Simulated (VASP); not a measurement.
# TlF (I4/mmm) in VASP: notebook

Runs on TlF. Level: PBE+D3(BJ). Tasks: single point.

All numbers are computed with VASP 6.6.1; they aren't measurements. Logs are shortened: lines on timing, memory, paths and dates and some standing lists are left out, and cuts for length are marked.

## (1) The cell of the first run

It takes space group I4/mmm (No. 139, tetragonal). The conventional cell has a = 4.264 Å, b = 4.264 Å, c = 6.806 Å, α = 90.00°, β = 90.00°, γ = 90.00°. Tl (site symmetry 4/mmm) is surrounded by 6 F at 3.02 to 3.40 Å. F (site symmetry 4/mmm) is surrounded by 6 Tl at 3.02 to 3.40 Å.

## (2) Single point, PBE+D3(BJ) (volume 30.939 Å^3 an atom, c/a of the conventional cell 1.5962)

INCAR reads:

```
PREC = Accurate
ENCUT = 520
EDIFF = 1E-6
ISMEAR = 0
SIGMA = 0.05
LREAL = False
LASPH = True
NELM = 100
ALGO = Fast
ISIF = 2
LWAVE = False
LCHARG = True
GGA = PE
IVDW = 12
LELF = True
LVHAR = True
NBANDS = 17
```

KPOINTS reads:

```
regular mesh
0
Gamma
  8 8 8
```

POSCAR reads:

```
TlF
1.0
   -2.1320447867      2.1320447867      3.4031698886
    2.1320447867     -2.1320447867      3.4031698886
    2.1320447867      2.1320447867     -3.4031698886
Tl F
1 1
Direct
    0.0000000000      0.0000000000      0.0000000000
    0.5000000000      0.5000000000      0.0000000000
```

Potentials or basis: VASP PAW PBE potentials, release 64 (Tl_d, F).

On the command line:

```sh
$ cat potpaw_PBE.64/Tl_d/POTCAR potpaw_PBE.64/F/POTCAR > POTCAR
$ mpirun -np 1 vasp_std > vasp.out
```

OUTCAR:

```text
PREC = Accurate
   ENCUT = 520
   EDIFF = 1E-6
   ISMEAR = 0
   LREAL = False
   LASPH = True
   NELM = 100
   ISIF = 2
   GGA = PE
   IVDW = 12
 IVDW          = 12

 ion  position               nearest neighbor table
   1  0.000  0.000  0.000-   2 3.02   2 3.02   2 3.02   2 3.02
   2  0.500  0.500  0.000-   1 3.02   1 3.02   1 3.02   1 3.02

  LATTYP: Found a body centered tetragonal cell.
 ALAT       =     4.2640895734
 C/A-ratio  =     1.5962000000

  Lattice vectors:

 A1 = (  -2.1320447867,   2.1320447867,   3.4031698886)
 A2 = (   2.1320447867,  -2.1320447867,   3.4031698886)
 A3 = (   2.1320447867,   2.1320447867,  -3.4031698886)

Analysis of symmetry for initial positions (statically):
=====================================================================
 Subroutine PRICEL returns:
 Original cell was already a primitive cell.

 Routine SETGRP: Setting up the symmetry group for a
 body centered tetragonal supercell.

 Subroutine GETGRP returns: Found 16 space group operations
 (whereof 16 operations were pure point group operations)
 out of a pool of 16 trial point group operations.

The static configuration has the point symmetry D_4h.

Analysis of symmetry for dynamics (positions and initial velocities):
=====================================================================
 Subroutine PRICEL returns:
 Original cell was already a primitive cell.

 Routine SETGRP: Setting up the symmetry group for a
 body centered tetragonal supercell.

 Subroutine GETGRP returns: Found 16 space group operations
 (whereof 16 operations were pure point group operations)
 out of a pool of 16 trial point group operations.

The dynamic configuration has the point symmetry D_4h.

 Subroutine INISYM returns: Found 16 space group operations
 (whereof 16 operations are pure point group operations),
 and found     1 'primitive' translations

----------------------------------------------------------------------------------------

                                     Primitive cell

  volume of cell :      61.8780

  direct lattice vectors                    reciprocal lattice vectors
    -2.132044787  2.132044787  3.403169889     0.000000000  0.234516650  0.146921845
     2.132044787 -2.132044787  3.403169889     0.234516650  0.000000000  0.146921845
     2.132044787  2.132044787 -3.403169889     0.234516650  0.234516650  0.000000000

  length of vectors
     4.546734568  4.546734568  4.546734568     0.276738302  0.276738302  0.331656626

  position of ions in fractional coordinates (direct lattice)
     0.000000000  0.000000000  0.000000000
     0.500000000  0.500000000  0.000000000

  ion indices of the primitive-cell ions
   primitive index   ion index
                 1           1
                 2           2

----------------------------------------------------------------------------------------

 KPOINTS: regular mesh

Automatic generation of k-mesh.
 Grid dimensions read from file:
 generate k-points for:    8    8    8

 Generating k-lattice:

  Cartesian coordinates                     Fractional coordinates (reciprocal lattice)
     0.000000000  0.029314581  0.018365231     0.125000000  0.000000000  0.000000000
     0.029314581  0.000000000  0.018365231     0.000000000  0.125000000  0.000000000
     0.029314581  0.029314581  0.000000000     0.000000000  0.000000000  0.125000000

  Length of vectors
     0.034592288  0.034592288  0.041457078

  Shift w.r.t. Gamma in fractional coordinates (k-lattice)
     0.000000000  0.000000000  0.000000000

 Subroutine IBZKPT returns following result:
 ===========================================

 Found     59 irreducible k-points:

 Following reciprocal coordinates:
            Coordinates               Weight
  0.000000  0.000000  0.000000      1.000000
  0.125000 -0.000000  0.000000      8.000000
  0.250000 -0.000000  0.000000      8.000000
  0.375000 -0.000000  0.000000      8.000000
  0.500000 -0.000000  0.000000      4.000000
  0.125000  0.125000  0.000000      8.000000
[... 16 lines left out ...]
  0.250000  0.125000  0.125000     16.000000
  0.375000  0.125000  0.125000      8.000000
 [... further k-points ...]
   k-points           NKPTS =     59   k-points in BZ     NKDIM =     59   number of bands    NBANDS=     17
   number of dos      NEDOS =    301   number of ions     NIONS =      2
   total plane-waves  NPLWV =  46656
   dimension x,y,z NGX =    36 NGY =   36 NGZ =   36
   dimension x,y,z NGXF=    72 NGYF=   72 NGZF=   72
   ions per type =               1   1
   NGX,Y,Z   is equivalent  to a cutoff of  13.16, 13.16, 13.16 a.u.
   NGXF,Y,Z  is equivalent  to a cutoff of  26.33, 26.33, 26.33 a.u.
 SYSTEM =  unknown system
   PREC   = accura    normal or accurate (medium, high low for compatibility)
   ISTART =      0    job   : 0-new  1-cont  2-samecut
   ICHARG =      2    charge: 1-file 2-atom 10-const
   ISPIN  =      1    spin polarized calculation?
   LNONCOLLINEAR =      F non collinear calculations
   LSORBIT =      F    spin-orbit coupling
   LASPH  =      T    aspherical Exc in radial PAW
   ENCUT  =  520.0 eV  38.22 Ry    6.18 a.u.   8.45  8.45  8.45*2*pi/ulx,y,z
   NELM   =    100;   NELMIN=  2; NELMDL= -5     # of ELM steps
   EDIFF  = 0.1E-05   stopping-criterion for ELM
   LREAL  =      F    real-space projection
   EDIFFG = 0.1E-04   stopping-criterion for IOM
   NSW    =      0    number of steps for IOM
   IBRION =     -1    ionic relax: 0-MD 1-quasi-New 2-CG
   NFREE  =      0    steps in history (QN), initial steepest desc. (CG)
   ISIF   =      2    stress and relaxation
   ISYM   =      2    0-nonsym 1-usesym 2-fastsym
   POTIM  = 0.5000    time-step for ionic-motion
   TEBEG  =    0.0;   TEEND  =   0.0 temperature during run
   PSTRESS=    0.0 pullay stress
   NELECT =      20.0000    total number of electrons
   NUPDOWN=      -1.0000    fix difference up-down
   EMIN   =  10.00;   EMAX   =-10.00  energy-range for DOS
   EFERMI =   0.00;   METHOD = LEGACY
   ISMEAR =     0;   SIGMA  =   0.05  broadening in eV -4-tet -1-fermi 0-gaus
   EFERMI_NEDOS =   21; number of points for ismear=-14 and -15
   IALGO  =     68    algorithm
   IMIX   =      4    mixing-type and parameters
     AMIX     =   0.40;   BMIX     =  1.00
     AMIX_MAG =   1.60;   BMIX_MAG =  1.00
  volume/ion in A,a.u.               =      30.94       208.79
  Fermi-wavevector in a.u.,A,eV,Ry     =   1.123499  2.123106 17.173958  1.262250
  Thomas-Fermi vector in A             =   2.260166
   LORBIT       =      0    0 simple, 1 ext, 2 COOP (PROOUT), +10 PAW based schemes
   GGA     = PE    functional components
   LHFCALC =     F    Hartree Fock is set to
   AEXX    =    0.0000 exact exchange contribution
   IVDW    =    12    specifies the selected vdW correction
   LEPSILON=     F    determine dielectric tensor
   LRPA    =     F    only Hartree local field effects (RPA)
 non-spin polarized calculation
 RMM-DIIS sequential band-by-band and
 Gauss-broadening in eV      SIGMA  =   0.05
  energy-cutoff  :      520.00
  volume of cell :       61.88
 maximum number of plane-waves:      1687
 NGX is ok and might be reduce to    36
   NGX = 17   NGY = 17   NGZ = 17

 number of electron      20.0000007 magnetization

 Free energy of the ion-electron system (eV)
  ---------------------------------------------------
  ext. energy  EPLUGINS =         0.00000000
  ---------------------------------------------------
  free energy    TOTEN  =        -7.19488577 eV

  energy without entropy =       -7.19488577  energy(sigma->0) =       -7.19488577

 E-fermi :  -0.3236     XC(G=0):  -7.5414

 val. band max:       -0.5743698769   @ k =   0.5000  -0.0000   0.0000
 cond. band min:       2.2523071546   @ k =   0.5000  -0.0000   0.0000
 fundamental gap:      2.8266770315
 Fermi energy:        -0.3235878647

 k-point     1 :       0.0000    0.0000    0.0000
  band No.  band energies     occupation
      1     -19.9454      2.00000
      2      -9.8906      2.00000
      3      -9.8906      2.00000
      4      -9.8795      2.00000
      5      -9.8727      2.00000
      6      -9.7735      2.00000
[... 9 lines left out ...]
     16      11.6695      0.00000
     17      11.7041      0.00000

 k-point     2 :       0.1250   -0.0000    0.0000
  band No.  band energies     occupation
      1     -19.9427      2.00000
      2      -9.8917      2.00000
      3      -9.8870      2.00000
      4      -9.8806      2.00000
      5      -9.8646      2.00000
      6      -9.7785      2.00000
[... 9 lines left out ...]
     16      11.7887      0.00000
     17      11.9760      0.00000

 k-point     3 :       0.2500   -0.0000    0.0000
  band No.  band energies     occupation
      1     -19.9361      2.00000
      2      -9.8979      2.00000
      3      -9.8831      2.00000
      4      -9.8790      2.00000
      5      -9.8422      2.00000
      6      -9.7895      2.00000
[... 9 lines left out ...]
     16      12.5420      0.00000
     17      12.6012      0.00000

 k-point     4 :       0.3750   -0.0000    0.0000
  band No.  band energies     occupation
      1     -19.9296      2.00000
      2      -9.9060      2.00000
      3      -9.8851      2.00000
      4      -9.8727      2.00000
      5      -9.8191      2.00000
      6      -9.7988      2.00000
[... 9 lines left out ...]
     16      13.1826      0.00000
     17      13.3525      0.00000
[... 343 lines left out ...]
      1     -19.9318      2.00000
      2      -9.8993      2.00000
      3      -9.8840      2.00000
      4      -9.8676      2.00000
      5      -9.8247      2.00000
      6      -9.7880      2.00000
[... 9 lines left out ...]
     16      13.0285      0.00000
     17      14.0458      0.00000

 k-point    23 :       0.2500    0.1250    0.1250
  band No.  band energies     occupation
      1     -19.9276      2.00000
      2      -9.8980      2.00000
      3      -9.8825      2.00000
      4      -9.8654      2.00000
      5      -9.8052      2.00000
      6      -9.7883      2.00000
[... 9 lines left out ...]
     16      12.9466      0.00000
     17      14.4893      0.00000

 k-point    24 :       0.3750    0.1250    0.1250
  band No.  band energies     occupation
      1     -19.9258      2.00000
      2      -9.8983      2.00000
      3      -9.8793      2.00000
      4      -9.8661      2.00000
      5      -9.7957      2.00000
      6      -9.7900      2.00000
[... 9 lines left out ...]
     16      13.7937      0.00000
     17      14.4097      0.00000

 [... further k-points ...]

------------------------ aborting loop because EDIFF is reached ----------------------------------------

 Edisp (eV)   -0.43624

 E8    (eV) :    -0.2140

  FORCE on cell =-STRESS in cart. coord.  units (eV):
  Direction    XX          YY          ZZ          XY          YZ          ZX
  --------------------------------------------------------------------------------------
  -------------------------------------------------------------------------------------
  Total      -1.98210    -1.98210    -1.64103     0.00000    -0.00000     0.00000
  in kB     -51.32159   -51.32159   -42.49040     0.00000    -0.00000     0.00000
  external pressure =      -48.38 kB  Pullay stress =        0.00 kB

 VOLUME and BASIS-vectors are now :
 -----------------------------------------------------------------------------
  energy-cutoff  :      520.00
  volume of cell :       61.88
      direct lattice vectors                 reciprocal lattice vectors
    -2.132044787  2.132044787  3.403169889     0.000000000  0.234516650  0.146921845
     2.132044787 -2.132044787  3.403169889     0.234516650  0.000000000  0.146921845
     2.132044787  2.132044787 -3.403169889     0.234516650  0.234516650  0.000000000

 POSITION                                       TOTAL-FORCE (eV/Angst)
 -----------------------------------------------------------------------------------
      0.00000      0.00000      0.00000        -0.000000      0.000000     -0.000000
      0.00000      0.00000      3.40317         0.000000     -0.000000      0.000000
 -----------------------------------------------------------------------------------
    total drift:                                0.000000     -0.000000      0.000000

  FREE ENERGIE OF THE ION-ELECTRON SYSTEM (eV)
  ---------------------------------------------------
  free  energy   TOTEN  =        -7.6311272601 eV

  energy  without entropy=       -7.6311272601  energy(sigma->0) =       -7.63112726
```

It took 60 s on 1 thread of Intel Xeon Platinum 8488C (Sapphire Rapids), shared host; peak memory 0.24 GiB.

Results:

```yaml
Free_energy: -7.6311 eV
Pressure: -4.8 GPa
Band_gap_on_the_k_mesh: 2.83 eV, direct
Dispersion_energy_per_atom: -0.218 eV
```

Levels at points of the mesh, in eV from the valence-band top:
```csv
k point,band 7,band 8,band 9,band 10,band 11,band 12,band 13,band 14
"(0.00, 0.00, 0.00)",-3.96,-1.04,-1.04,-0.85,7.16,8.14,8.14,10.33
"(0.50, 0.00, 0.00)",-3.73,-0.88,-0.88,0.00,2.83,6.07,7.01,9.89
"(0.50, 0.50, 0.00)",-2.60,-1.63,-1.34,-1.01,4.37,5.76,6.13,8.65
"(0.50, 0.50, 0.50)",-2.89,-1.47,-1.17,-1.17,3.54,6.75,6.75,9.34
```

Caveat: spin-orbit coupling is left out, which as a rule narrows the gap of such compounds by several tenths of an eV.

## (3) Single point, PBE+D3(BJ) (volume 29.232 Å^3 an atom, c/a of the conventional cell 1.4494)

INCAR reads:

```
SYSTEM = TlF
ALGO = Normal
EDIFF = 1E-6
ENCUT = 520
GGA = PE
ISIF = 2
ISMEAR = 0
IVDW = 12
LASPH = .TRUE.
LCHARG = .FALSE.
LREAL = .FALSE.
LWAVE = .FALSE.
NBANDS = 17
NELM = 100
PREC = Accurate
SIGMA = 0.05
```

KPOINTS reads:

```
k-points
0
G
  8 8 8
  0 0 0
```

POSCAR reads:

```
TlF
1.0
   -2.1604626325      2.1604626325      3.1313745395
    2.1604626325     -2.1604626325      3.1313745395
    2.1604626325      2.1604626325     -3.1313745395
Tl F
1 1
Direct
    0.0000000000      0.0000000000      0.0000000000
    0.5000000000      0.5000000000      0.0000000000
```

Potentials or basis: VASP PAW PBE potentials, release 64 (Tl_d, F).

On the command line:

```sh
$ cat potpaw_PBE.64/Tl_d/POTCAR potpaw_PBE.64/F/POTCAR > POTCAR
$ mpirun -np 1 vasp_std > vasp.out
```

OUTCAR:

```text
SYSTEM = TlF
   EDIFF = 1E-6
   ENCUT = 520
   GGA = PE
   ISIF = 2
   ISMEAR = 0
   IVDW = 12
   LASPH = .TRUE.
   LREAL = .FALSE.
   NELM = 100
   PREC = Accurate
 IVDW          = 12

 ion  position               nearest neighbor table
   1  0.000  0.000  0.000-
   2  0.500  0.500  0.000-

  LATTYP: Found a body centered tetragonal cell.
 ALAT       =     4.3209252650
 C/A-ratio  =     1.4494000000

  Lattice vectors:

 A1 = (  -2.1604626325,   2.1604626325,   3.1313745395)
 A2 = (   2.1604626325,  -2.1604626325,   3.1313745395)
 A3 = (   2.1604626325,   2.1604626325,  -3.1313745395)

[... 666 lines left out ...]

 Edisp (eV)   -0.45826

 E8    (eV) :    -0.2242

  FORCE on cell =-STRESS in cart. coord.  units (eV):
  Direction    XX          YY          ZZ          XY          YZ          ZX
  --------------------------------------------------------------------------------------
  -------------------------------------------------------------------------------------
  Total      -1.76593    -1.76593    -1.74380     0.00000     0.00000     0.00000
  in kB     -48.39455   -48.39455   -47.78803     0.00000     0.00000     0.00000
  external pressure =      -48.19 kB  Pullay stress =        0.00 kB

 VOLUME and BASIS-vectors are now :
 -----------------------------------------------------------------------------
  energy-cutoff  :      520.00
  volume of cell :       58.46
      direct lattice vectors                 reciprocal lattice vectors
    -2.160462632  2.160462632  3.131374539     0.000000000  0.231431913  0.159674288
     2.160462632 -2.160462632  3.131374539     0.231431913  0.000000000  0.159674288
     2.160462632  2.160462632 -3.131374539     0.231431913  0.231431913  0.000000000

 POSITION                                       TOTAL-FORCE (eV/Angst)
 -----------------------------------------------------------------------------------
      0.00000      0.00000      0.00000        -0.000000      0.000000     -0.000000
      0.00000      0.00000      3.13137         0.000000     -0.000000      0.000000
 -----------------------------------------------------------------------------------
    total drift:                                0.000000     -0.000000      0.000000

  FREE ENERGIE OF THE ION-ELECTRON SYSTEM (eV)
  ---------------------------------------------------
  free  energy   TOTEN  =        -7.7217200539 eV

  energy  without entropy=       -7.7217200539  energy(sigma->0) =       -7.72172005
```

OSZICAR:

```text
N       E                     dE             d eps       ncg     rms          rms(c)
DAV:   1     0.976256253706E+02    0.97626E+02   -0.10453E+04  2078   0.103E+03
DAV:   2    -0.583358078840E+01   -0.10346E+03   -0.10039E+03  2350   0.244E+02
DAV:   3    -0.898573906487E+01   -0.31522E+01   -0.31450E+01  2371   0.393E+01
DAV:   4    -0.900092482857E+01   -0.15186E-01   -0.15184E-01  2547   0.310E+00
DAV:   5    -0.900104731645E+01   -0.12249E-03   -0.12249E-03  2473   0.281E-01    0.662E+00
DAV:   6    -0.736859737977E+01    0.16324E+01   -0.62208E+00  2081   0.165E+01    0.303E+00
DAV:   7    -0.730333531644E+01    0.65262E-01   -0.37727E-01  2137   0.343E+00    0.144E+00
DAV:   8    -0.726238004412E+01    0.40955E-01   -0.12335E-01  2048   0.273E+00    0.301E-01
DAV:   9    -0.726208525304E+01    0.29479E-03   -0.61654E-03  2329   0.430E-01    0.125E-01
DAV:  10    -0.726347855903E+01   -0.13933E-02   -0.15884E-03  2045   0.283E-01    0.477E-02
DAV:  11    -0.726345427918E+01    0.24280E-04   -0.17106E-04  2390   0.104E-01    0.236E-02
DAV:  12    -0.726345867979E+01   -0.44006E-05   -0.32312E-05  2177   0.386E-02    0.378E-03
DAV:  13    -0.726346160168E+01   -0.29219E-05   -0.63347E-06  2314   0.145E-02    0.168E-03
DAV:  14    -0.726346159503E+01    0.66520E-08   -0.34672E-07  1792   0.371E-03
   1 F= -.77217201E+01 E0= -.77217201E+01  d E =-.151534E-20
```

stdout:

```text
POSCAR found type information on POSCAR TlF
 POSCAR found :  2 types and       2 ions
 scaLAPACK will be used
 LDA part: xc-table for (Slater+PW92), standard interpolation
 POSCAR, INCAR and KPOINTS ok, starting setup
 FFT: planning ... GRIDC
 FFT: planning ... GRID_SOFT
 FFT: planning ... GRID
 WAVECAR not read
 entering main loop
```

It took 44 s on 1 thread of Intel Xeon Platinum 8488C (Sapphire Rapids), shared host; peak memory 0.23 GiB.

What came out:

```
Free energy                : -7.7217 eV
Pressure                   : -4.8 GPa
Band gap on the k mesh     : 2.77 eV, direct
Dispersion energy per atom : -0.229 eV
```

Levels at points of the mesh, in eV from the valence-band top:
| k point | band 6 | band 7 | band 8 | band 9 | band 10 | band 11 | band 12 | band 13 | band 14 | band 15 |
| --- | --- | --- | --- | --- | --- | --- | --- | --- | --- | --- |
| (0.00, 0.00, 0.00) | -9.18 | -4.02 | -1.08 | -1.08 | -1.03 | 7.98 | 8.19 | 8.19 | 11.23 | 12.30 |
| (0.50, 0.00, 0.00) | -9.18 | -3.75 | -0.97 | -0.97 | 0.00 | 2.77 | 6.64 | 6.84 | 10.31 | 13.62 |
| (0.50, 0.50, 0.00) | -9.16 | -2.58 | -1.74 | -1.31 | -1.24 | 4.18 | 6.26 | 6.35 | 8.88 | 11.51 |
| (0.50, 0.50, 0.50) | -9.15 | -2.65 | -1.70 | -1.27 | -1.27 | 4.00 | 6.48 | 6.48 | 9.04 | 11.59 |

Caveat: spin-orbit coupling is left out, which as a rule narrows the gap of such compounds by several tenths of an eV. A k mesh can miss the band edges.
